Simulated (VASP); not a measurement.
Wanted: the native input for a VASP 6.6.1 run.

```
Task                   : relaxation of cell and atoms
Functional             : PBEsol
Potentials or basis    : VASP PAW PBE potentials, release 64 (Te)
Cutoff                 : 600 eV
k mesh                 : 6 × 6 × 4
Occupations            : gaussian, width 0.1 eV
Spin                   : no spin polarisation
Dipole correction      : no
Further INCAR settings : ALGO = Normal; EDIFF = 1e-06; IBRION = 2; EDIFFG = -0.05; NSW = 80; ISIF = 3
```

The structure of Te lies in POSCAR:

```
Te
1.0
    4.4381312168      0.0000000000      0.0000000000
   -2.2190656084      3.8435343791      0.0000000000
    0.0000000000      0.0000000000      5.6201397287
Te
3
Direct
    0.2486416236      0.0000000000      0.3333333333
    0.0000000000      0.2486416236      0.6666666667
    0.7513583764      0.7513583764      0.0000000000
```

One way to write it, as run:

INCAR

```
SYSTEM = Te
  PREC = Accurate
  ENCUT = 600
  EDIFF = 1E-6
  ISMEAR = 0
  SIGMA = 0.1
  LREAL = .False.
  LASPH = .True.
  NELM = 100
  ALGO = Normal
  ISIF = 3
  LWAVE = .False.
  LCHARG = .False.
  GGA = PS
  IBRION = 2
  NSW = 80
  EDIFFG = -0.05
```

KPOINTS

```
regular mesh
0
Gamma
  6 6 4
  0 0 0
```

Potentials or basis: VASP PAW PBE potentials, release 64 (Te).

The run is started by

```bash
$ cat potpaw_PBE.64/Te/POTCAR > POTCAR
$ mpirun -np 1 vasp_std > vasp.out
```

It gave:

```
Relaxed volume                         : 32.34 Å³/atom
Relaxed cell                           : a = 4.337 Å, b = 4.337 Å, c = 5.957 Å, α = 90.00°, β = 90.00°, γ = 120.00°
Space group after relaxing (to 0.05 Å) : P3_121 (No. 152)
Energy gained by relaxing              : 126.6 meV/atom
Ionic steps                            : 13
Pressure after relaxing                : -0.2 GPa
```

Caveat: the PAW data sets were made with another functional, which shifts forces and pressure a little.

Run time: 3 min on 1 thread of Intel(R) Xeon(R) 6975P-C (Granite Rapids) (shared host), peak memory 0.26 GiB.
